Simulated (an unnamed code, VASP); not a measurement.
# MnSe in two plane-wave programs, part 2 of 2

Aim: how closely do two programs agree when they are given the same cell, functional and k mesh?  The cell comes out of the VASP series on this material, whose earlier steps may have relaxed, scaled or displaced it; both programs get it as it stands.

VASP 6.6.1 and the unnamed code.

So far: Starting point; VASP: relaxation of cell and atoms, r2SCAN.

## Step 3: unnamed code: relaxation of cell and atoms, r2SCAN

Level of this step: the unnamed code beside VASP: Kohn-Sham DFT, plane waves, r2SCAN (unnamed code).

The unnamed code runs on its default PAW (the set named soft_2) files.

The same cell, functional, mesh and smearing now go to the unnamed code, which takes its cutoff from its data sets.

Input file input.yaml:

```yaml
crystal:
  lattice:
    - [0.0, 2.7097802577, 2.7097802577]
    - [2.7097802577, 0.0, 2.7097802577]
    - [5.4176517159, 5.4176517159, 0.0019087995]
  atoms:
    - { symbol: Se, position: [0.5, 0.5, 0.25] }
    - { symbol: Se, position: [0.5, 0.5, 0.75] }
    - { symbol: Mn, position: [0.0, 0.0, 0.0], spin: 4.0 }
    - { symbol: Mn, position: [0.0, 0.0, 0.5], spin: -4.0 }
hamiltonian:
  xc: r2scan
  pseudopotentials: { kind: paw }
magnetization:
  spin_polarized: true
kpoints:
  mp_grid: { grid: [8, 8, 8] }
scf:
  occupations: { method: gaussian, width: 0.03 }
relax:
  f_tol: 0.01
  max_steps: 60
  cell: { stress_tol: 0.05 }
output:
  forces: true
  stress: true
```

The run is started by

```bash
> dft run input.yaml --threads 4 --pin off --max-ram 9216MiB --backend cpu --events-out ev --progress --plain --runs-dir out
```

Numbers of over 12 decimals in the logs are rounded to 6 here.

Output:

```text
Engine: dft, aarch64-unknown-linux-gnu
Pseudopotentials: kind: paw
Pseudopotential: Se, paw, valence charge 16, recommended cutoff 500 eV (meta_gga), Se.paw
Pseudopotential: Mn, paw, valence charge 15, recommended cutoff 500 eV (meta_gga), Mn.paw
Functional definition: r2SCAN
  parameter k0 = 0.174
  parameter k1 = 0.065
  parameter a1 = 4.9479
  exchange = r2scan_x(k0 = k0, k1 = k1, a1 = a1)
  correlation = r2scan_c
Crystal: 4 atoms, lattice volume = 79.549 Å³
Basis set: ecut = 500 eV, 1973 PW (Γ), exchange–correlation on 120×120×240 points (64 copies of the dense FFT grid, shifted against one another)
Bands: 42, of which v1, the nominal top of the filled ones, is band 31 counted from 1 (30 counted from 0)
Symmetry: 12 space group operations
Space group: R-3m (ITA 166), of the structure as read, at distance tolerance 4.3e-5 Å
Magnetic group: BNS 166.102 (UNI 1332), of the structure as read, at distance tolerance 4.3e-5 Å
k-points: 65 of 512
Non-local potential: Se, projectors of the file, l = 0: 2, l = 1: 2, l = 2: 3, l = 3: 1
Non-local potential: Mn, projectors of the file, l = 0: 3, l = 1: 2, l = 2: 3, l = 3: 1
PAW form: soft (Blöchl's): semilocal exchange-correlation on the pseudo side does not see the compensation charge
PAW frozen core: Se, regenerated for the run's functional (the file was generated under x = pbe(κ = 0.804, μ = 0.219515), c = pbe(β = 0.066725))
PAW frozen core: Mn, regenerated for the run's functional (the file was generated under x = pbe(κ = 0.804, μ = 0.219515), c = pbe(β = 0.066725))
PAW one-centre angular grid: Se, 590 points (default); XC on 160 Gauss nodes
PAW one-centre angular grid: Mn, 590 points (default); XC on 160 Gauss nodes
Initial density: superposition of atomic densities (chi_scale 0.1, normalization cell, long waves kept (reshape's long-wave potential 0.00 eV rms))
Starting moments: Σ|m| = 8 μB on 2 of 4 sites
Starting magnetic order: antiferromagnet; a translation exchanges its spin sublattices: spin-degenerate at every k-point
Initial wavefunctions: pseudopotential atomic-orbital guess
Functional: x = r2scan, c = r2scan; τ floored in thin density (d = 2e-4 eV/Å³)
SCF iter   1: F=—  HF=-18768.498452 eV  |F-HF|=—  |Δ(HF+E_count)|=         —  Δρ=8.06e-2 (↑8.06e-2 ↓8.06e-2)  dr2=1.45e1  dr2_τ=3.18e-2  dr2_m=1.32e0  M=0.000 μB ∫|m|=8.549 μB  β_m=0.30  ethr=3.10e-3  ⟨swp⟩=4.5  Hψ=9131  notcnv=0
Mixer restart at iter 1: flushing history
preconditioner: auto → Resta (q_TF=auto, 2.617 Å⁻¹)  ε∞=6.7  [insulator: Δε(μ)=0.035 eV  Ē_g=8.861 eV  σ=0.030 eV  W_gap=0.55  n_scr=28 (ndim 8)  ℏωp=21.2 eV  f_vac=0.000  D(μ)=0.91/eV (n_scr^D=2)  ε∞_Penn≈6.7]
spin=Collinear: Resta preconditioning applied to the charge; magnetization (m = ρ↑ − ρ↓) channel mixes plain (no charge-response kernel on spin).
SCF iter   2: F=—  HF=-18767.656389 eV  |F-HF|=—  |Δ(HF+E_count)|=   8.42e-1  Δρ=4.21e-2 (↑4.21e-2 ↓4.21e-2)  dr2=2.96e0  dr2_τ=3.54e-2  dr2_m=6.85e-1  M=0.000 μB ∫|m|=8.846 μB  β_m=0.30  ethr=3.10e-3  ⟨swp⟩=3.0  Hψ=6018  notcnv=0  defer=304  κ⁻¹=1.0e0(r=1)
SCF iter   3: F=—  HF=-18767.742732 eV  |F-HF|=—  |Δ(HF+E_count)|=   8.63e-2  Δρ=1.75e-2 (↑1.75e-2 ↓1.75e-2)  dr2=2.35e-1  dr2_τ=7.13e-3  dr2_m=1.49e-1  M=0.000 μB ∫|m|=9.012 μB  β_m=0.30  ethr=3.10e-3  ⟨swp⟩=2.9  Hψ=4302  notcnv=0  defer=302  κ⁻¹=1.5e-2(r=2)
SCF iter   4: F=—  HF=-18767.821732 eV  |F-HF|=—  |Δ(HF+E_count)|=         —  Δρ=9.22e-3 (↑9.22e-3 ↓9.22e-3)  dr2=5.86e-2  dr2_τ=1.86e-3  dr2_m=3.34e-2  M=0.000 μB ∫|m|=9.170 μB  β_m=0.30  ethr=3.78e-4  ⟨swp⟩=3.0  Hψ=4417  notcnv=0  defer=301
Mixer restart at iter 4: flushing history
SCF iter   5: F=—  HF=-18767.833205 eV  |F-HF|=—  |Δ(HF+E_count)|=   1.15e-2  Δρ=6.94e-3 (↑6.94e-3 ↓6.94e-3)  dr2=3.11e-2  dr2_τ=1.31e-3  dr2_m=2.15e-2  M=0.000 μB ∫|m|=9.187 μB  β_m=0.30  ethr=9.45e-5  ⟨swp⟩=2.2  Hψ=3705  notcnv=0  defer=296  κ⁻¹=1.0e0(r=1)
SCF iter   6: F=—  HF=-18767.857100 eV  |F-HF|=—  |Δ(HF+E_count)|=   2.39e-2  Δρ=1.62e-3 (↑1.62e-3 ↓1.62e-3)  dr2=2.82e-3  dr2_τ=6.76e-5  dr2_m=1.18e-3  M=0.000 μB ∫|m|=9.233 μB  β_m=0.30  ethr=5.02e-5  ⟨swp⟩=3.0  Hψ=5503  notcnv=0  defer=292  κ⁻¹=1.9e-2(r=2)
SCF iter   7: F=—  HF=-18767.856692 eV  |F-HF|=—  |Δ(HF+E_count)|=   4.08e-4  Δρ=6.14e-4 (↑6.14e-4 ↓6.14e-4)  dr2=1.02e-3  dr2_τ=1.01e-5  dr2_m=3.04e-5  M=0.000 μB ∫|m|=9.241 μB  β_m=0.30  ethr=4.55e-6  ⟨swp⟩=2.0  Hψ=5159  notcnv=0  defer=292  κ⁻¹=3.3e-3(r=3)
SCF iter   8: F=—  HF=-18767.856301 eV  |F-HF|=—  |Δ(HF+E_count)|=   3.90e-4  Δρ=4.58e-4 (↑4.58e-4 ↓4.58e-4)  dr2=4.21e-4  dr2_τ=4.32e-6  dr2_m=3.50e-5  M=0.000 μB ∫|m|=9.241 μB  β_m=0.30  ethr=1.65e-6  ⟨swp⟩=3.0  Hψ=4136  notcnv=0  defer=292  κ⁻¹=1.5e-3(r=4)
SCF iter   9: F=—  HF=-18767.856305 eV  |F-HF|=—  |Δ(HF+E_count)|=   3.83e-6  Δρ=1.14e-4 (↑1.14e-4 ↓1.14e-4)  dr2=2.93e-5  dr2_τ=2.75e-7  dr2_m=1.07e-6  M=0.000 μB ∫|m|=9.237 μB  β_m=0.30  ethr=6.80e-7  ⟨swp⟩=2.0  Hψ=5168  notcnv=0  defer=292  κ⁻¹=1.7e-5(r=5)
SCF iter  10: F=—  HF=-18767.856318 eV  |F-HF|=—  |Δ(HF+E_count)|=   1.29e-5  Δρ=6.61e-5 (↑6.61e-5 ↓6.61e-5)  dr2=1.15e-5  dr2_τ=8.64e-8  dr2_m=7.15e-7  M=0.000 μB ∫|m|=9.237 μB  β_m=0.30  ethr=4.73e-8  ⟨swp⟩=1.4  Hψ=2756  notcnv=0  defer=292  κ⁻¹=1.1e-5(r=6)
SCF iter  11: F=—  HF=-18767.856311 eV  |F-HF|=—  |Δ(HF+E_count)|=   7.27e-6  Δρ=4.23e-5 (↑4.23e-5 ↓4.23e-5)  dr2=1.55e-6  dr2_τ=1.54e-8  dr2_m=6.71e-7  M=0.000 μB ∫|m|=9.236 μB  β_m=0.30  ethr=1.85e-8  ⟨swp⟩=2.0  Hψ=4680  notcnv=0  defer=292  κ⁻¹=2.6e-6(r=7)
SCF iter  12: F=—  HF=-18767.856315 eV  |F-HF|=—  |Δ(HF+E_count)|=   4.58e-6  Δρ=9.67e-6 (↑9.67e-6 ↓9.67e-6)  dr2=1.81e-7  dr2_τ=3.25e-9  dr2_m=7.35e-9  M=0.000 μB ∫|m|=9.236 μB  β_m=0.30  ethr=2.50e-9  ⟨swp⟩=2.0  Hψ=4745  notcnv=0  defer=292  κ⁻¹=7.6e-8(r=8)
SCF iter  13: F=—  HF=-18767.856315 eV  |F-HF|=—  |Δ(HF+E_count)|=   1.48e-7  Δρ=5.42e-6 (↑5.42e-6 ↓5.42e-6)  dr2=5.61e-8  dr2_τ=1.62e-9  dr2_m=1.31e-9  M=0.000 μB ∫|m|=9.236 μB  β_m=0.30  ethr=2.92e-10  ⟨swp⟩=2.0  Hψ=3451  notcnv=0  defer=292  κ⁻¹=7.1e-8(r=8)
SCF iter  14: F=-18767.856315 eV  HF=-18767.856315 eV  |F-HF|=2.52e-9  |Δ(HF+E_count)|=   7.52e-8  Δρ=2.17e-6 (↑2.17e-6 ↓2.17e-6)  dr2=9.87e-9  dr2_τ=9.73e-11  dr2_m=7.62e-10  M=0.000 μB ∫|m|=9.236 μB  ethr=9.05e-11  ⟨swp⟩=2.0  Hψ=8764  notcnv=0
SCF 1 converged in 14 iterations: F = -18767.856315 eV  dr2 = 9.87e-9
  greatest PAW one-centre occupation: 1.005 electrons in one spin orbital (limit 2), on the Mn atom at site 3 (counted from 0), in its partial waves of l = 1
relax step   1: F+E_penalty+E_count = -18767.85631518 eV  Δ(F+E_penalty+E_count) = +0.000e0 eV  max|allowed force component| = 2.524e-29 eV/Å  Δτ_max = 0.0000 Å  P = +0.144 GPa  Ω = 79.549 Å³  (14 SCF iters, dr2 threshold 1.00e-7 eV, accepted)
[...]
relax step   2: F+E_penalty+E_count = -18767.85631619 eV  Δ(F+E_penalty+E_count) = -1.011e-6 eV  max|allowed force component| = 1.009e-28 eV/Å  Δτ_max = 0.0000 Å  P = -0.052 GPa  Ω = 79.763 Å³  energy of the carried Pulay correction = -9.285e-5 eV  (7 SCF iters, dr2 threshold 9.34e-8 eV, accepted)
[...]
relax step   3: F+E_penalty+E_count = -18767.85636423 eV  Δ(F+E_penalty+E_count) = -4.803e-5 eV  max|allowed force component| = 2.630e-30 eV/Å  Δτ_max = 0.0000 Å  P = -0.000 GPa  Ω = 79.706 Å³  energy of the carried Pulay correction = -6.824e-5 eV  (6 SCF iters, dr2 threshold 1.57e-8 eV, accepted)
[...]
relax step   4: F+E_penalty+E_count = -18767.85642814 eV  Δ(F+E_penalty+E_count) = -6.392e-5 eV  max|allowed force component| = 1.008e-28 eV/Å  Δτ_max = 0.0000 Å  P = +0.000 GPa  Ω = 79.706 Å³  stress off target by 4.29e-4 GPa  SCF on the basis re-selected at this cell (its energy is not comparable with the rows above)  (9 SCF iters)
basis re-selected at this cell: Δ(F+E_penalty+E_count) = -6.392e-5 eV, ΔP = +0.000 GPa vs the last step (what re-selecting the basis moved, of the pressure what is left beyond the Pulay correction that the steps carried, after the strain that the cell walked since its last selection, with what the two solves' SCF thresholds leave and, on support functions, any second-order correction that the steps lacked; it is no m [...]
SCF converged after 9 iterations
Stability not checked: this state was not tested for a lower state beside it, because the mixer in use, unlike msr1, does not test its closes by its own steps (another_mixer; see scf.mixing.algorithm and scf.lower_state_search)
Magnetization: 0.0000 μB (31.0000 up, 31.0000 down)
Absolute magnetization: 9.2456 μB (∫|ρ↑−ρ↓|, with the PAW one-centre terms)
Spin contamination: 4.8445 ħ² per cell (⟨S²⟩ above its minimum at these occupations)
Per-site moments (μB) at R_I (Å): [(-3.3978181411044243e-18, 1.118327), (3.6175003700773244e-18, 1.118327), (4.371174, 1.118327), (-4.371174, 1.118327)]
Free energy (F): -18767.856428 eV
Harris-Foulkes:  -18767.856428 eV  (|F-HF|=3.64e-12)
Internal energy: -18767.856428 eV  (E = F + TS)
E sigma→0 (E₀):  -18767.856428 eV
Fermi energy:    11.410988 eV
--- Per-component energies (eV) ---
  E_band       = -1345.910538
  E_kinetic    = 838.021137
  E_local      = -8787.285133  (includes V_loc(G=0)·N_el)
  E_nonlocal   = -679.206773
  E_hartree    = 4010.272503
  E_xc         = -411.279450
  E_vxc        = -526.268407  (∫ρ·V_xc dr)
  E_paw        = -6488.519685  (= ΣΔE_a)
  E_vpaw       = -243.178489  (= ΣTr[D̂ρ^β])
  E_aug_tail   = -0.000437  (compensation charges beyond the density's cutoff)
  E_vtau       = 31.462652  (kinetic-family band-sum trace: ∫τ·v_τ [+ j·A + Jᵃ·Aᵃ] dr)
  E_ewald      = -7245.762964
  E_core_change = -4.095627  (= ΣΔE_core)
  E_smearing   = -0.000000  (= −TS)
  E_closure    = -0.000000  (closes the sum)
  Σ components = -18767.856428   (vs F -18767.856428, Δ=0.00e0)
--- Forces (eV/Å), atoms counted from 1 ---
  atom   1  Se     0.00000000     0.00000000    -0.00000000
  atom   2  Se    -0.00000000    -0.00000000     0.00000000
  atom   3  Mn     0.00000000     0.00000000     0.00000000
  atom   4  Mn     0.00000000     0.00000000     0.00000000
  max |Σ_I F_I| component: 2.03e-28 eV/Å
--- Stress (GPa, compression-positive) ---
        0.000228      -0.000201       0.000201
       -0.000201       0.000228       0.000201
        0.000201       0.000201       0.000228
  P = ⅓ Tr σ = 0.0002 GPa (0.002 kbar)
--- Relaxed structure (3 steps of the walk, 3 accepted, 1 SCFs on fresh bases) ---
  F+E_penalty+E_count = -18767.85642814 eV   max|allowed force component| = 1.008e-28 eV/Å   (the final SCF, on the basis selected at the relaxed cell)
  cell:  # Å, volume = 79.7064 Å³
    - [4.336808689942018e-19, 2.713299, 2.713299]
    - [2.713299, 0.0, 2.713299]
    - [5.417781, 5.417781, 0.00881658]
  atoms:
    - { symbol: Se, position: [0.500000, 0.500000, 0.250000] }
    - { symbol: Se, position: [0.500000, 0.500000, 0.75] }
    - { symbol: Mn, position: [0, 0, 0] }
    - { symbol: Mn, position: [0, 0, 0.5] }
```

It took 30 s on 4 threads of Arm Neoverse V2, shared host; peak memory 0.92 GiB; 2 min of CPU time.

## Step 4: Side by side

Known differences besides the PAW data sets themselves: VASP keeps PBE cores, the unnamed code makes them for the functional; both relaxations stop at a tolerance, which leaves soft axes loose, and VASP keeps its plane-wave basis; the data sets hold 62 valence electrons in the unnamed code (default PAW (the set named soft_2) files) and 38 in VASP; the cutoff is 500 eV in the unnamed code and 450 eV in VASP; the unnamed code adds a Pulay correction to the stress that steers its cell, VASP none; site moments are counted in spheres of each program's own size. Total energies have different zeros and are not compared.

The two programs side by side:

```
                                         quantity  unnamed  VASP  difference
                                      volume (Å³)   79.71  79.44     +0.34 %
edge a after relaxation, in the typed setting (Å)   3.837  3.832     +0.14 %
edge c after relaxation, in the typed setting (Å)   7.662  7.655     +0.09 %
                               moment on Mn4 (μB)   -4.37  -4.36       -0.01
                               moment on Mn3 (μB)    4.37   4.36       +0.01
```

The walks stopped with 0.00 GPa left in the unnamed code and 0.03 GPa in VASP; each walk ends within a tolerance, so the volume difference is uncertain by about these residues over the bulk modulus, most in soft cells.

## Step 5: What came out

* difference in volume (relaxation of cell and atoms, r2SCAN): 0.34 %

**Reading.** The difference in volume is 0.34 % (relaxation of cell and atoms, r2SCAN), within the 1.2 % picked in this series as the mark of a large difference, as far as the stopping tolerances let one tell. Differences of this kind measure data sets and numerical settings, not the functional's error against experiment.

[Lines on the potential files, build, host, timing and source positions are cut from VASP's logs without a mark.]

[Logs are printed without paths, hosts, clocks, repeated set-up lines and the standing remarks that a program may print on its own settings, such as how far it seeks lower states.]

[Hosts, paths, dates, database ids (printed as entryN), source tags and the programs' standing remarks are cut or masked in the printed files.]
